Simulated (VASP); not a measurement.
## Ba2HN (strained measured structure), PBE single-point calculation: the unnamed code's output and VASP's

```
Ba H N
1.0
     1.96010    1.13167    6.75593
    -1.96010    1.13167    6.75593
     0.00000   -2.26333    6.75593
Ba H N
2 1 1
Direct
  0.24089 0.24089 0.24089
  0.75911 0.75911 0.75911
  0.00000 0.00000 0.00000
  0.50000 0.50000 0.50000
```

The unnamed code printed

```
SCF 1 converged in 6 iterations: F = -12300.930910 eV  dr2 = 4.11e-8
  greatest PAW one-centre occupation: 0.956 electrons in one spin orbital (limit 2), on the Ba atom at site 1 (counted from 0), in its partial waves of l = 0
NSCF: frozen V_eff on 10 k-points
SCF converged after 6 iterations
Free energy (F): -12300.930910 eV
Harris-Foulkes:  -12300.930910 eV  (|F-HF|=8.56e-9)
Internal energy: -12300.930910 eV  (E = F + TS)
E sigma→0 (E₀):  -12300.930910 eV
Fermi energy:    9.000616 eV
--- Per-component energies (eV) ---
  E_band       = -61.020734
  E_kinetic    = 482.551333
  E_local      = -856.257017  (includes V_loc(G=0)·N_el)
  E_nonlocal   = 161.961890
  E_hartree    = 302.002103
  E_xc         = -407.777734
  E_vxc        = -362.683479  (∫ρ·V_xc dr)
  E_paw        = -10579.015435  (= ΣΔE_a)
  E_vpaw       = -90.600538  (= ΣTr[D̂ρ^β])
  E_aug_tail   = -0.001040  (compensation charges beyond the density's cutoff)
  E_ewald      = -1404.395009
  E_smearing   = -0.000000  (= −TS)
  E_closure    = -0.000000  (closes the sum)
  Σ components = -12300.930910   (vs F -12300.930910, Δ=0.00e0)
--- Forces (eV/Å), atoms counted from 1 ---
  atom   1  Ba     0.00000000     0.00000000     0.04998448
  atom   2  Ba     0.00000000    -0.00000000    -0.04998448
  atom   3  H     -0.00000000     0.00000000     0.00000000
  atom   4  N     -0.00000000     0.00000000     0.00000000
  max |Σ_I F_I| component: 6.94e-18 eV/Å
--- Stress (GPa, compression-positive) ---
        3.247052       0.000000       0.000000
        0.000000       3.247052      -0.000000
        0.000000      -0.000000       2.660424
  P = ⅓ Tr σ = 3.0515 GPa (30.515 kbar)
--- Band table (eV; the first three rows and the last of 65) ---
  k-point 0: bands = ["-18.4047", "-18.2012", "-5.1223", "-3.0936", "-3.0936", "-3.0345", "-2.9683", "-2.9683", "-1.3930", "5.5491", "6.8939", "7.7524", "7.7524", "11.6494", "11.6754", "12.1614", "12.1614", "13.4451"]
  k-point 1: bands = ["-18.3761", "-18.1872", "-5.0617", "-3.3507", "-3.2376", "-3.1530", "-3.0375", "-2.9965", "-1.2415", "5.5100", "7.1606", "7.8302", "7.9601", "11.1743", "11.7309", "11.9156", "12.3463", "12.6928"]
  k-point 2: bands = ["-18.3031", "-18.1557", "-4.9747", "-3.8322", "-3.6338", "-3.2827", "-3.1017", "-3.0725", "-1.1518", "5.6482", "7.6161", "7.9795", "8.0207", "10.5648", "11.2863", "11.8414", "12.7744", "12.8323"]
  k-point 64: bands = ["-18.3738", "-18.2343", "-4.9019", "-3.4895", "-3.0684", "-3.0684", "-2.9948", "-2.9948", "-1.1615", "5.4423", "7.5046", "7.7793", "7.7793", "10.1898", "11.8983", "12.2591", "12.2591", "13.0727"]
```

Each program uses its own PAW datasets. VASP's cell holds 26 valence electrons and the unnamed code's 26. The unnamed code's stress includes a Pulay correction; VASP's doesn't.

Question: What does VASP give for the same cell and level of theory?

Answer: gap between bands v and c 0.88 eV; least direct gap 1.30 eV; pressure 4.5 GPa; largest force 0.23 eV/Å.

From OUTCAR

```
k-points           NKPTS =     65   k-points in BZ     NKDIM =     65   number of bands    NBANDS=     21

   NELECT =      26.0000    total number of electrons

   dimension x,y,z NGX =    54 NGY =   54 NGZ =   54
   dimension x,y,z NGXF=   108 NGYF=  108 NGZF=  108

  energy-cutoff  :      520.00
  volume of cell :       89.92
      direct lattice vectors                 reciprocal lattice vectors
     1.960102114  1.131665483  6.755930376     0.255088751  0.147275559  0.049339368
    -1.960102114  1.131665483  6.755930376    -0.255088751  0.147275559  0.049339368
     0.000000000 -2.263330967  6.755930376     0.000000000 -0.294551118  0.049339368

 k-points in reciprocal lattice and weights: KPOINTS created by Atomic Simulation Env
   0.00000000  0.00000000  0.00000000       0.002
   0.12500000 -0.00000000  0.00000000       0.012
   0.25000000 -0.00000000  0.00000000       0.012
   0.37500000  0.00000000  0.00000000       0.012
   0.50000000 -0.00000000  0.00000000       0.006
   0.12500000  0.12500000  0.00000000       0.012
   0.25000000  0.12500000  0.00000000       0.023
   0.37500000  0.12500000  0.00000000       0.023
   ...

 E-fermi :   2.9104

 k-point     1 :       0.0000    0.0000    0.0000
  band No.  band energies     occupation
      1     -24.5871      2.00000
      2     -24.3833      2.00000
      3     -11.2826      2.00000
      4      -9.2687      2.00000
      5      -9.2687      2.00000
      6      -9.2102      2.00000
      7      -9.1431      2.00000
      8      -9.1431      2.00000
      9      -7.5317      2.00000
     10      -0.5468      2.00000
     11       0.7698      2.00000
     12       1.6705      2.00000
     13       1.6705      2.00000
     14       5.5620      0.00000
     15       5.7777      0.00000
     16       6.0131      0.00000
     17       6.0131      0.00000
     18       7.3257      0.00000
     19       7.7565      0.00000
     20       7.7565      0.00000
     21       8.1044      0.00000

 k-point     2 :       0.1250   -0.0000    0.0000
  band No.  band energies     occupation
      1     -24.5585      2.00000
      2     -24.3694      2.00000
      3     -11.2221      2.00000
      4      -9.5245      2.00000
      5      -9.4111      2.00000
      6      -9.3279      2.00000
      7      -9.2127      2.00000
      8      -9.1711      2.00000
      9      -7.3810      2.00000
     10      -0.5920      2.00000
     11       1.0442      2.00000
     12       1.7511      2.00000
     13       1.8839      2.00000
     14       5.1478      0.00000
     15       5.6869      0.00000
     16       5.8430      0.00000
     17       6.2249      0.00000
     18       6.7537      0.00000
     19       7.4405      0.00000
     20       7.6762      0.00000
     21       8.5743      0.00000

 k-point     3 :       0.2500   -0.0000    0.0000
  band No.  band energies     occupation
      1     -24.4856      2.00000
      2     -24.3381      2.00000
      3     -11.1353      2.00000
      4     -10.0049      2.00000
      5      -9.8055      2.00000
      6      -9.4571      2.00000
      7      -9.2767      2.00000
      8      -9.2468      2.00000
      9      -7.2898      2.00000
     10      -0.4558      2.00000
     11       1.5117      2.00000
     12       1.9001      2.00000
     13       1.9328      2.00000
     14       4.4670      0.00000
     15       5.2037      0.00000
     16       5.8860      0.00000
     17       6.7005      0.00000
     18       6.8222      0.00000
     19       7.6156      0.00000
     20       8.3292      0.00000
     21       9.0165      0.00000

 k-point     4 :       0.3750    0.0000    0.0000
  band No.  band energies     occupation
      1     -24.4023      2.00000
      2     -24.3149      2.00000
      3     -11.2338      2.00000
      4     -10.3073      2.00000
      5      -9.9255      2.00000
      6      -9.5749      2.00000
      7      -9.4040      2.00000
      8      -9.3261      2.00000
      9      -7.3876      2.00000
     10      -0.2935      2.00000
     11       1.6085      2.00000
     12       1.9876      2.00000
     13       2.0673      2.00000
     14       3.9176      0.00000
     15       5.1407      0.00000
     16       5.8333      0.00000
     17       6.9046      0.00000
     18       7.1670      0.00000
     19       8.3694      0.00000
     20       8.9741      0.00000
     21       9.2281      0.00000

 ...

  Total        2.6322632      2.6322632      2.2553047      0.0000000     -0.0000000      0.0000000
  in kB       46.9036578     46.9036578     40.1867263      0.0000000     -0.0000000      0.0000000
  external PRESSURE =      44.6646807 kB  Pullay stress =       0.0000000 kB

 POSITION                                       TOTAL-FORCE (eV/Angst)
 -----------------------------------------------------------------------------------
      0.00000      0.00000      4.88222         0.000000      0.000000      0.234488
      0.00000      0.00000     15.38557         0.000000     -0.000000     -0.234488
      0.00000      0.00000      0.00000         0.000000     -0.000000     -0.000000
      0.00000      0.00000     10.13390        -0.000000     -0.000000      0.000000
 -----------------------------------------------------------------------------------
    total drift:                               -0.000000     -0.000000      0.000000

  FREE ENERGIE OF THE ION-ELECTRON SYSTEM (eV)
  ---------------------------------------------------
  free  energy   TOTEN  =       -17.2968318410 eV

  energy  without entropy=      -17.2968318410  energy(sigma->0) =      -17.29683184
```

Timing: the PBE single point behind this (4 atoms in its input) took 5.9 min (wall time) on one MPI rank of Intel Xeon Platinum 8488C. Launch command: `mpirun -np 1 vasp_std`. The host was shared with other jobs.
